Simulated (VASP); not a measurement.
# SnF2 (P2_12_12_1) in VASP: single point with PBE

Aim: the single point of SnF2 with PBE.

Everything below comes from runs of VASP 6.6.1. Logs are shortened: lines on timing, memory, paths and dates and some standing lists are left out, and cuts for length are marked.

## Step 1: The crystal as given

The structure is orthorhombic, space group P2_12_12_1 (No. 19). Conventional cell: a = 5.105 Å, b = 5.344 Å, c = 8.540 Å, α = 90.00°, β = 90.00°, γ = 90.00°. Sn (site symmetry 1) has 4 F at 2.12 to 2.37 Å as nearest neighbours. F (site symmetry 1) is surrounded by 2 Sn at 2.13 to 2.35 Å. Around F (site symmetry 1) lie 2 Sn at 2.12 to 2.37 Å.

The cell comes from a database or a generator and needn't be the stable form of this composition.

## Step 2: Single point, PBE

File INCAR:

```
  PREC = Accurate
  ENCUT = 520
  EDIFF = 1E-6
  ISMEAR = 0
  SIGMA = 0.1
  LREAL = F
  LASPH = T
  NELM = 100
  ALGO = Fast
  ISIF = 2
  LWAVE = F
  LCHARG = F
  GGA = PE
  NBANDS = 68
```

File KPOINTS:

```
regular mesh
0
Gamma
  4 4 2
```

File POSCAR:

```
SnF2
1.0
    5.1052821267      0.0000000000      0.0000000000
    0.0000000000      5.3441974731      0.0000000000
    0.0000000000      0.0000000000      8.5396777075
Sn F
4 8
Direct
    0.2535142629     -0.0025814579      0.6236588964
    0.7535142629      0.5025814579      0.3763411036
    0.7464857371      0.4974185421      0.8763411036
    0.2464857371      1.0025814579      0.1236588964
    0.0971163307      0.7529823447      0.7967695156
    0.5971163307      0.7470176553      0.2032304844
    0.9028836693      0.2529823447      0.7032304844
    0.4028836693      0.2470176553      0.2967695156
    0.5262469723      0.1304709808      0.9581769608
    0.0262469723      0.3695290192      0.0418230392
    0.4737530277      0.6304709808      0.5418230392
    0.9737530277      0.8695290192      0.4581769608
```

Potentials or basis: VASP PAW PBE potentials, release 64 (Sn_d, F).

Launch:

```console
cat potpaw_PBE.64/Sn_d/POTCAR potpaw_PBE.64/F/POTCAR > POTCAR
mpirun -np 1 vasp_std > vasp.out
```

OUTCAR:

```text
PREC = Accurate
   ENCUT = 520
   EDIFF = 1E-6
   ISMEAR = 0
   LREAL = F
   LASPH = T
   NELM = 100
   ISIF = 2
   GGA = PE

 ion  position               nearest neighbor table
   1  0.254  0.997  0.624-  12 2.12   5 2.13   7 2.35  11 2.37
   2  0.754  0.503  0.376-  11 2.12   6 2.13   8 2.35  12 2.37
   3  0.746  0.497  0.876-  10 2.12   7 2.13   5 2.35   9 2.37
   4  0.246  0.003  0.124-   9 2.12   8 2.13   6 2.35  10 2.37
   5  0.097  0.753  0.797-   1 2.13   3 2.35
   6  0.597  0.747  0.203-   2 2.13   4 2.35
   7  0.903  0.253  0.703-   3 2.13   1 2.35
   8  0.403  0.247  0.297-   4 2.13   2 2.35
   9  0.526  0.130  0.958-   4 2.12   3 2.37
  10  0.026  0.370  0.042-   3 2.12   4 2.37
  11  0.474  0.630  0.542-   2 2.12   1 2.37
  12  0.974  0.870  0.458-   1 2.12   2 2.37

  LATTYP: Found a simple orthorhombic cell.
 ALAT       =     5.1052821267
 B/A-ratio  =     1.0467976775
 C/A-ratio  =     1.6727141607

  Lattice vectors:

 A1 = (   5.1052821267,   0.0000000000,   0.0000000000)
 A2 = (   0.0000000000,   5.3441974731,   0.0000000000)
 A3 = (   0.0000000000,   0.0000000000,   8.5396777075)

Analysis of symmetry for initial positions (statically):
=====================================================================
 Subroutine PRICEL returns:
 Original cell was already a primitive cell.

 Routine SETGRP: Setting up the symmetry group for a
 simple orthorhombic supercell.

 Subroutine GETGRP returns: Found  4 space group operations
 (whereof  1 operations were pure point group operations)
 out of a pool of  8 trial point group operations.

The static configuration has the point symmetry C_1 .
 The point group associated with its full space group is D_2 .

Analysis of symmetry for dynamics (positions and initial velocities):
=====================================================================
 Subroutine PRICEL returns:
 Original cell was already a primitive cell.

 Routine SETGRP: Setting up the symmetry group for a
 simple orthorhombic supercell.

 Subroutine GETGRP returns: Found  4 space group operations
 (whereof  1 operations were pure point group operations)
 out of a pool of  8 trial point group operations.

The dynamic configuration has the point symmetry C_1 .
 The point group associated with its full space group is D_2 .

 Subroutine INISYM returns: Found  4 space group operations
 (whereof  1 operations are pure point group operations),
 and found     1 'primitive' translations

----------------------------------------------------------------------------------------

                                     Primitive cell

  volume of cell :     232.9935

  direct lattice vectors                    reciprocal lattice vectors
     5.105282127  0.000000000  0.000000000     0.195875561  0.000000000  0.000000000
     0.000000000  5.344197473  0.000000000     0.000000000  0.187118834  0.000000000
     0.000000000  0.000000000  8.539677707     0.000000000  0.000000000  0.117100438

  length of vectors
     5.105282127  5.344197473  8.539677707     0.195875561  0.187118834  0.117100438

  position of ions in fractional coordinates (direct lattice)
     0.253514263  0.997418542  0.623658896
     0.753514263  0.502581458  0.376341104
     0.746485737  0.497418542  0.876341104
     0.246485737  0.002581458  0.123658896
     0.097116331  0.752982345  0.796769516
     0.597116331  0.747017655  0.203230484
     0.902883669  0.252982345  0.703230484
     0.402883669  0.247017655  0.296769516
     0.526246972  0.130470981  0.958176961
     0.026246972  0.369529019  0.041823039
     0.473753028  0.630470981  0.541823039
     0.973753028  0.869529019  0.458176961

  ion indices of the primitive-cell ions
   primitive index   ion index
                 1           1
                 2           2
                 3           3
                 4           4
                 5           5
                 6           6
                 7           7
                 8           8
                 9           9
                10          10
                11          11
                12          12

----------------------------------------------------------------------------------------

 KPOINTS: regular mesh

Automatic generation of k-mesh.
 Grid dimensions read from file:
 generate k-points for:    4    4    2

 Generating k-lattice:

  Cartesian coordinates                     Fractional coordinates (reciprocal lattice)
     0.048968890  0.000000000  0.000000000     0.250000000  0.000000000  0.000000000
     0.000000000  0.046779709  0.000000000     0.000000000  0.250000000  0.000000000
     0.000000000  0.000000000  0.058550219     0.000000000  0.000000000  0.500000000

  Length of vectors
     0.048968890  0.046779709  0.058550219

  Shift w.r.t. Gamma in fractional coordinates (k-lattice)
     0.000000000  0.000000000  0.000000000

 Subroutine IBZKPT returns following result:
 ===========================================

 Found     18 irreducible k-points:

 Following reciprocal coordinates:
            Coordinates               Weight
  0.000000  0.000000  0.000000      1.000000
  0.250000  0.000000  0.000000      2.000000
  0.500000  0.000000  0.000000      1.000000
  0.000000  0.250000  0.000000      2.000000
  0.250000  0.250000  0.000000      4.000000
  0.500000  0.250000  0.000000      2.000000
[... 10 lines left out ...]
  0.250000  0.500000  0.500000      2.000000
  0.500000  0.500000  0.500000      1.000000
   k-points           NKPTS =     18   k-points in BZ     NKDIM =     18   number of bands    NBANDS=     68
   number of dos      NEDOS =    301   number of ions     NIONS =     12
   total plane-waves  NPLWV = 102400
   dimension x,y,z NGX =    40 NGY =   40 NGZ =   64
   dimension x,y,z NGXF=    80 NGYF=   80 NGZF=  128
   ions per type =               4   8
   NGX,Y,Z   is equivalent  to a cutoff of  13.03, 12.44, 12.46 a.u.
   NGXF,Y,Z  is equivalent  to a cutoff of  26.05, 24.89, 24.92 a.u.
 SYSTEM =  unknown system
   PREC   = accura    normal or accurate (medium, high low for compatibility)
   ISTART =      0    job   : 0-new  1-cont  2-samecut
   ICHARG =      2    charge: 1-file 2-atom 10-const
   ISPIN  =      1    spin polarized calculation?
   LNONCOLLINEAR =      F non collinear calculations
   LSORBIT =      F    spin-orbit coupling
   LASPH  =      T    aspherical Exc in radial PAW
   ENCUT  =  520.0 eV  38.22 Ry    6.18 a.u.   9.49  9.94 15.88*2*pi/ulx,y,z
   NELM   =    100;   NELMIN=  2; NELMDL= -5     # of ELM steps
   EDIFF  = 0.1E-05   stopping-criterion for ELM
   LREAL  =      F    real-space projection
   EDIFFG = 0.1E-04   stopping-criterion for IOM
   NSW    =      0    number of steps for IOM
   IBRION =     -1    ionic relax: 0-MD 1-quasi-New 2-CG
   NFREE  =      0    steps in history (QN), initial steepest desc. (CG)
   ISIF   =      2    stress and relaxation
   ISYM   =      2    0-nonsym 1-usesym 2-fastsym
   POTIM  = 0.5000    time-step for ionic-motion
   TEBEG  =    0.0;   TEEND  =   0.0 temperature during run
   PSTRESS=    0.0 pullay stress
   NELECT =     112.0000    total number of electrons
   NUPDOWN=      -1.0000    fix difference up-down
   EMIN   =  10.00;   EMAX   =-10.00  energy-range for DOS
   EFERMI =   0.00;   METHOD = LEGACY
   ISMEAR =     0;   SIGMA  =   0.10  broadening in eV -4-tet -1-fermi 0-gaus
   EFERMI_NEDOS =   21; number of points for ismear=-14 and -15
   IALGO  =     68    algorithm
   IMIX   =      4    mixing-type and parameters
     AMIX     =   0.40;   BMIX     =  1.00
     AMIX_MAG =   1.60;   BMIX_MAG =  1.00
  volume/ion in A,a.u.               =      19.42       131.03
  Fermi-wavevector in a.u.,A,eV,Ry     =   1.282428  2.423437 22.376429  1.644621
  Thomas-Fermi vector in A             =   2.414740
   LORBIT       =      0    0 simple, 1 ext, 2 COOP (PROOUT), +10 PAW based schemes
   GGA     = PE    functional components
   LHFCALC =     F    Hartree Fock is set to
   AEXX    =    0.0000 exact exchange contribution
   IVDW    =     0    specifies the selected vdW correction
   LEPSILON=     F    determine dielectric tensor
   LRPA    =     F    only Hartree local field effects (RPA)
 non-spin polarized calculation
 RMM-DIIS sequential band-by-band and
 Gauss-broadening in eV      SIGMA  =   0.10
  energy-cutoff  :      520.00
  volume of cell :      232.99
 maximum number of plane-waves:      6300
 NGX is ok and might be reduce to    40
   NGX = 19   NGY = 19   NGZ = 31

 number of electron     112.0000057 magnetization

 Free energy of the ion-electron system (eV)
  ---------------------------------------------------
  ext. energy  EPLUGINS =         0.00000000
  ---------------------------------------------------
  free energy    TOTEN  =       -57.16888736 eV

  energy without entropy =      -57.16888736  energy(sigma->0) =      -57.16888736

 E-fermi :   2.1253     XC(G=0):  -8.6482

 val. band max:        1.6317025121   @ k =   0.0000   0.0000   0.0000
 cond. band min:       4.9172637762   @ k =   0.5000   0.5000   0.0000
 fundamental gap:      3.2855612641
 Fermi energy:         2.1252792644

 k-point     1 :       0.0000    0.0000    0.0000
  band No.  band energies     occupation
      1     -20.8356      2.00000
      2     -20.7935      2.00000
      3     -20.7840      2.00000
      4     -20.7158      2.00000
      5     -20.7144      2.00000
      6     -20.7068      2.00000
[... 60 lines left out ...]
     67       8.6702      0.00000
     68       8.7879      0.00000
[... 1205 lines left out ...]
     67       8.6094      0.00000
     68       8.6094      0.00000

------------------------ aborting loop because EDIFF is reached ----------------------------------------

  FORCE on cell =-STRESS in cart. coord.  units (eV):
  Direction    XX          YY          ZZ          XY          YZ          ZX
  --------------------------------------------------------------------------------------
  -------------------------------------------------------------------------------------
  Total        0.5829183      0.4310861      0.4456426      0.0000000      0.0000000      0.0000000
  in kB        4.0084326      2.9643597      3.0644572      0.0000000      0.0000000      0.0000000
  external PRESSURE =       3.3457498 kB  Pullay stress =       0.0000000 kB

 VOLUME and BASIS-vectors are now :
 -----------------------------------------------------------------------------
  energy-cutoff  :      520.00
  volume of cell :      232.99
      direct lattice vectors                 reciprocal lattice vectors
     5.105282127  0.000000000  0.000000000     0.195875561  0.000000000  0.000000000
     0.000000000  5.344197473  0.000000000     0.000000000  0.187118834  0.000000000
     0.000000000  0.000000000  8.539677707     0.000000000  0.000000000  0.117100438

 POSITION                                       TOTAL-FORCE (eV/Angst)
 -----------------------------------------------------------------------------------
      1.29426      5.33040      5.32585         0.073297      0.066883      0.000826
      3.84690      2.68589      3.21383         0.073297     -0.066883     -0.000826
      3.81102      2.65830      7.48367        -0.073297      0.066883     -0.000826
      1.25838      0.01380      1.05601        -0.073297     -0.066883      0.000826
      0.49581      4.02409      6.80415        -0.004565     -0.022281      0.028731
      3.04845      3.99221      1.73552        -0.004565      0.022281     -0.028731
      4.60948      1.35199      6.00536         0.004565     -0.022281     -0.028731
      2.05683      1.32011      2.53432         0.004565      0.022281      0.028731
      2.68664      0.69726      8.18252         0.025172      0.010479     -0.034145
      0.13400      1.97484      0.35716         0.025172     -0.010479      0.034145
      2.41864      3.36936      4.62699        -0.025172      0.010479      0.034145
      4.97128      4.64693      3.91268        -0.025172     -0.010479     -0.034145
 -----------------------------------------------------------------------------------
    total drift:                                0.000000      0.000000      0.000000

  FREE ENERGIE OF THE ION-ELECTRON SYSTEM (eV)
  ---------------------------------------------------
  free  energy   TOTEN  =       -57.1688873604 eV

  energy  without entropy=      -57.1688873604  energy(sigma->0) =      -57.16888736
```

Wall time 5.7 min (1 thread of Intel Xeon Platinum 8488C (Sapphire Rapids), shared host); peak memory 0.4 GiB.

What came out:

| Item | Value |
| --- | --- |
| Free energy | -57.1689 eV |
| Pressure | 0.3 GPa |
| Largest force | 0.099 eV/Å |
| Band gap on the k mesh | 3.29 eV, indirect (least direct gap 3.87 eV) |

Forces in eV/Å, atoms in the order of the input:
```
Sn   0.073  0.067  0.001
Sn   0.073 -0.067 -0.001
Sn  -0.073  0.067 -0.001
Sn  -0.073 -0.067  0.001
F   -0.005 -0.022  0.029
F   -0.005  0.022 -0.029
F    0.005 -0.022 -0.029
F    0.005  0.022  0.029
F    0.025  0.010 -0.034
F    0.025 -0.010  0.034
F   -0.025  0.010  0.034
F   -0.025 -0.010 -0.034
```

Stress tensor (GPa, compression positive):
```
0.40 0.00 0.00
0.00 0.30 0.00
0.00 0.00 0.31
```

Levels at points of the mesh, in eV from the valence-band top:
| k point | band 53 | band 54 | band 55 | band 56 | band 57 | band 58 | band 59 | band 60 |
| --- | --- | --- | --- | --- | --- | --- | --- | --- |
| (0.00, 0.00, 0.00) | -2.69 | -1.08 | -0.95 | 0.00 | 4.41 | 4.43 | 4.66 | 4.72 |
| (0.50, 0.00, 0.00) | -1.34 | -1.34 | -0.60 | -0.60 | 3.64 | 3.64 | 5.07 | 5.07 |
| (0.00, 0.50, 0.00) | -1.26 | -1.26 | -0.65 | -0.65 | 3.51 | 3.51 | 5.17 | 5.17 |
| (0.50, 0.50, 0.00) | -0.78 | -0.78 | -0.71 | -0.71 | 3.29 | 3.29 | 4.85 | 4.85 |
| (0.00, 0.00, 0.50) | -1.99 | -1.99 | -0.28 | -0.28 | 4.48 | 4.48 | 4.68 | 4.68 |
| (0.50, 0.00, 0.50) | -1.21 | -1.21 | -0.68 | -0.68 | 3.95 | 3.95 | 4.42 | 4.42 |
| (0.00, 0.50, 0.50) | -1.12 | -1.12 | -0.75 | -0.75 | 3.88 | 3.88 | 4.33 | 4.33 |
| (0.50, 0.50, 0.50) | -0.73 | -0.73 | -0.73 | -0.73 | 3.93 | 3.93 | 3.93 | 3.93 |

Caveat: spin-orbit coupling is left out, which moves the levels of the heavy elements.
